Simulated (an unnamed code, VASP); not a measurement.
# Cross-check of Cu2O (Cuprite) between VASP and the unnamed code, part 2 of 2

Aim: how closely do two programs agree when they are given the same cell, functional and k mesh?  The cell comes out of the VASP series on this material, whose earlier steps may have relaxed, scaled or displaced it; both programs get it as it stands.

VASP 6.6.1 and the unnamed code.

So far. Step 3 (VASP: band structure, PBEsol): The run ends at a pressure of 0.02 GPa.

## Step 5: unnamed code: single point, PBEsol

Level of this step: the unnamed code beside VASP: Kohn-Sham DFT, plane waves, PBEsol (unnamed code).

A single point gives forces, pressure and levels at one fixed geometry, so differences don't come from the geometry; what else differs is listed under the comparison.

The cell comes out of the VASP series on this material, whose earlier steps may have relaxed, scaled or displaced it; both programs get it as it stands.

Input file input.yaml:

```yaml
crystal:
  lattice:
    - [4.2328119204, 0.0, 0.0]
    - [0.0, 4.2328119204, 0.0]
    - [0.0, 0.0, 4.2328119204]
  atoms:
    - { symbol: Cu, position: [0.25, 0.25, 0.25] }
    - { symbol: Cu, position: [0.25, 0.75, 0.75] }
    - { symbol: Cu, position: [0.75, 0.75, 0.25] }
    - { symbol: Cu, position: [0.75, 0.25, 0.75] }
    - { symbol: O, position: [0.0, 0.0, 0.0] }
    - { symbol: O, position: [0.5, 0.5, 0.5] }
hamiltonian:
  xc: pbesol
  pseudopotentials: { kind: paw }
kpoints:
  mp_grid: { grid: [8, 8, 8] }
scf:
  occupations: { method: tetrahedron }
output:
  forces: true
  stress: true
```

Started as:

```bash
dft run input.yaml --threads 4 --pin off --max-ram 9216MiB --backend cpu --events-out ev --progress --plain --runs-dir out
```

Numbers of over 12 decimals in the logs are rounded to 6 here.

Log:

```text
Warning: output.forces, output.stress, relax.cell or npt_langevin: where a Kohn–Sham band that disperses or a degenerate level is filled in part under the method tetrahedron, the forces or the stress that this run publishes need not agree with its energy (scf.occupations.method in the input reference, under Limitations); prefer a smearing scheme for the forces or the stress
[...]
k-point 0: bands = [... 40 lower, 9.5712, 11.1652, 11.1652, 11.1652, 11.7080, 12.2451, 12.2451, 19.1468, ... 5 higher]
  k-point 1: bands = [... 40 lower, 9.5551, 10.5259, 11.1247, 11.1247, 11.8451, 12.5102, 12.9327, 18.8017, ... 5 higher]
  k-point 2: bands = [... 40 lower, 9.5725, 9.7280, 11.0089, 11.0089, 12.2367, 13.1956, 13.7178, 18.1126, ... 5 higher]
  k-point 34: bands = [... 40 lower, 10.1390, 10.5822, 10.5822, 10.5822, 13.5033, 13.5033, 13.5033, 16.0729, ... 5 higher]
[key lines of the parts left out:]
SCF converged after 8 iterations
Free energy (F): -27473.943948 eV
Fermi energy:    11.165162 eV
P = ⅓ Tr σ = -0.9555 GPa (-9.555 kbar)
```

It took 2.3 s on 4 threads of Arm Neoverse V1, shared host; peak memory 0.44 GiB; 8.6 s of CPU time.

The run ends at a pressure of -0.96 GPa.

## Step 6: VASP: single point, PBEsol

The same cell, functional, mesh and smearing now go to VASP, with its own data sets and cutoff.

Input file INCAR:

```
SYSTEM = Cu2O
PREC = Accurate
ENCUT = 520
EDIFF = 1E-06
NELM = 100
ISMEAR = -5
SIGMA = 0.05
LREAL = .FALSE.
ALGO = Normal
GGA = PS
NBANDS = 44
LASPH = .TRUE.
LORBIT = 11
LWAVE = .FALSE.
LCHARG = .FALSE.
KPAR = 4
NEDOS = 2001
```

Input file POSCAR:

```
Cu2O
1.0
    4.2328119204      0.0000000000      0.0000000000
    0.0000000000      4.2328119204      0.0000000000
    0.0000000000      0.0000000000      4.2328119204
Cu O
4 2
Direct
    0.2500000000      0.2500000000      0.2500000000
    0.2500000000      0.7500000000      0.7500000000
    0.7500000000      0.7500000000      0.2500000000
    0.7500000000      0.2500000000      0.7500000000
    0.0000000000      0.0000000000      0.0000000000
    0.5000000000      0.5000000000      0.5000000000
```

Input file KPOINTS:

```
Automatic mesh
0
Gamma
8 8 8
0 0 0
```

Potentials, in the order of the species: Cu and O (PBE family, release 64).

Started as:

```bash
mpirun -np 4 vasp_std
```

Log:

```text
[banner, memory and clock lines left out]
running    4 mpi-ranks, on    1 nodes
[...]
[... a notice as in an earlier step ...]

 LDA part: xc-table for (Slater+PW92), standard interpolation
 POSCAR, INCAR and KPOINTS ok, starting setup
[...]
entering main loop
       N       E                     dE             d eps       ncg     rms          rms(c)
DAV:   1     0.560708568689E+03    0.56071E+03   -0.23646E+04  3088   0.202E+03
DAV:   2     0.647539009752E+02   -0.49595E+03   -0.45624E+03  3080   0.416E+02
DAV:   3    -0.305417008882E+02   -0.95296E+02   -0.88920E+02  3296   0.192E+02
DAV:   4    -0.362348272688E+02   -0.56931E+01   -0.56084E+01  4212   0.564E+01
[...]
DAV:  12    -0.299672036701E+02    0.55807E-04   -0.22908E-04  4268   0.159E-01    0.139E-02
DAV:  13    -0.299672046215E+02   -0.95144E-06   -0.43994E-05  4332   0.815E-02    0.584E-03
DAV:  14    -0.299672043508E+02    0.27073E-06   -0.39161E-06  2892   0.295E-02
   1 F= -.29967204E+02 E0= -.29967204E+02  d E =0.000000E+00
```

OUTCAR, selected parts (step 6):

```text
  Total       -0.0137593     -0.0137593     -0.0137593      0.0000000      0.0000000      0.0000000
  in kB       -0.2906825     -0.2906825     -0.2906825      0.0000000      0.0000000      0.0000000
  external PRESSURE =      -0.2906825 kB  Pullay stress =       0.0000000 kB

 POSITION                                       TOTAL-FORCE (eV/Angst)
 -----------------------------------------------------------------------------------
      1.05820      1.05820      1.05820         0.000000      0.000000      0.000000
      1.05820      3.17461      3.17461        -0.000000     -0.000000      0.000000
      3.17461      3.17461      1.05820        -0.000000      0.000000     -0.000000
      3.17461      1.05820      3.17461         0.000000      0.000000     -0.000000
      0.00000      0.00000      0.00000         0.000000     -0.000000     -0.000000
      2.11641      2.11641      2.11641         0.000000     -0.000000     -0.000000
 -----------------------------------------------------------------------------------
    total drift:                               -0.000000      0.000000      0.000000

  FREE ENERGIE OF THE ION-ELECTRON SYSTEM (eV)
  ---------------------------------------------------
  free  energy   TOTEN  =       -29.9672043508 eV

  energy  without entropy=      -29.9672043508  energy(sigma->0) =      -29.96720435

[... 1 part as in an earlier step ...]

[... 2 further parts left out ...]
[key lines of the parts left out:]
E-fermi :   4.8274
```

The run ends at a pressure of -0.03 GPa.

## Step 7: Differences

Compared:

```
              quantity  unnamed  VASP  difference
        pressure (GPa)   -0.96  -0.03       -0.93
gap on the k mesh (eV)   0.543  0.549      -0.006
```

The unnamed code's pressure holds a Pulay correction of 0.41 GPa; VASP's holds none.

## Step 8: Results

```
difference in gap over the path points (band structure, PBEsol) : -0.0061 eV
difference in pressure (band structure, PBEsol)                 : -0.92 GPa
difference in gap on the k mesh (single point, PBEsol)          : -0.0061 eV
difference in pressure (single point, PBEsol)                   : -0.93 GPa
```

In words: The difference in pressure is -0.93 GPa (single point, PBEsol), within the 1 GPa picked in this series as the mark of a large difference. How closely two codes agree says nothing of how well the functional describes the real material.

[Lines on the potential files, build, host, timing and source positions are cut from VASP's logs without a mark.]

[Logs are printed without paths, hosts, clocks, repeated set-up lines and the standing remarks that a program may print on its own settings, such as how far it seeks lower states.]

[Hosts, paths, dates, database ids (printed as entryN), source tags and the programs' standing remarks are cut or masked in the printed files.]
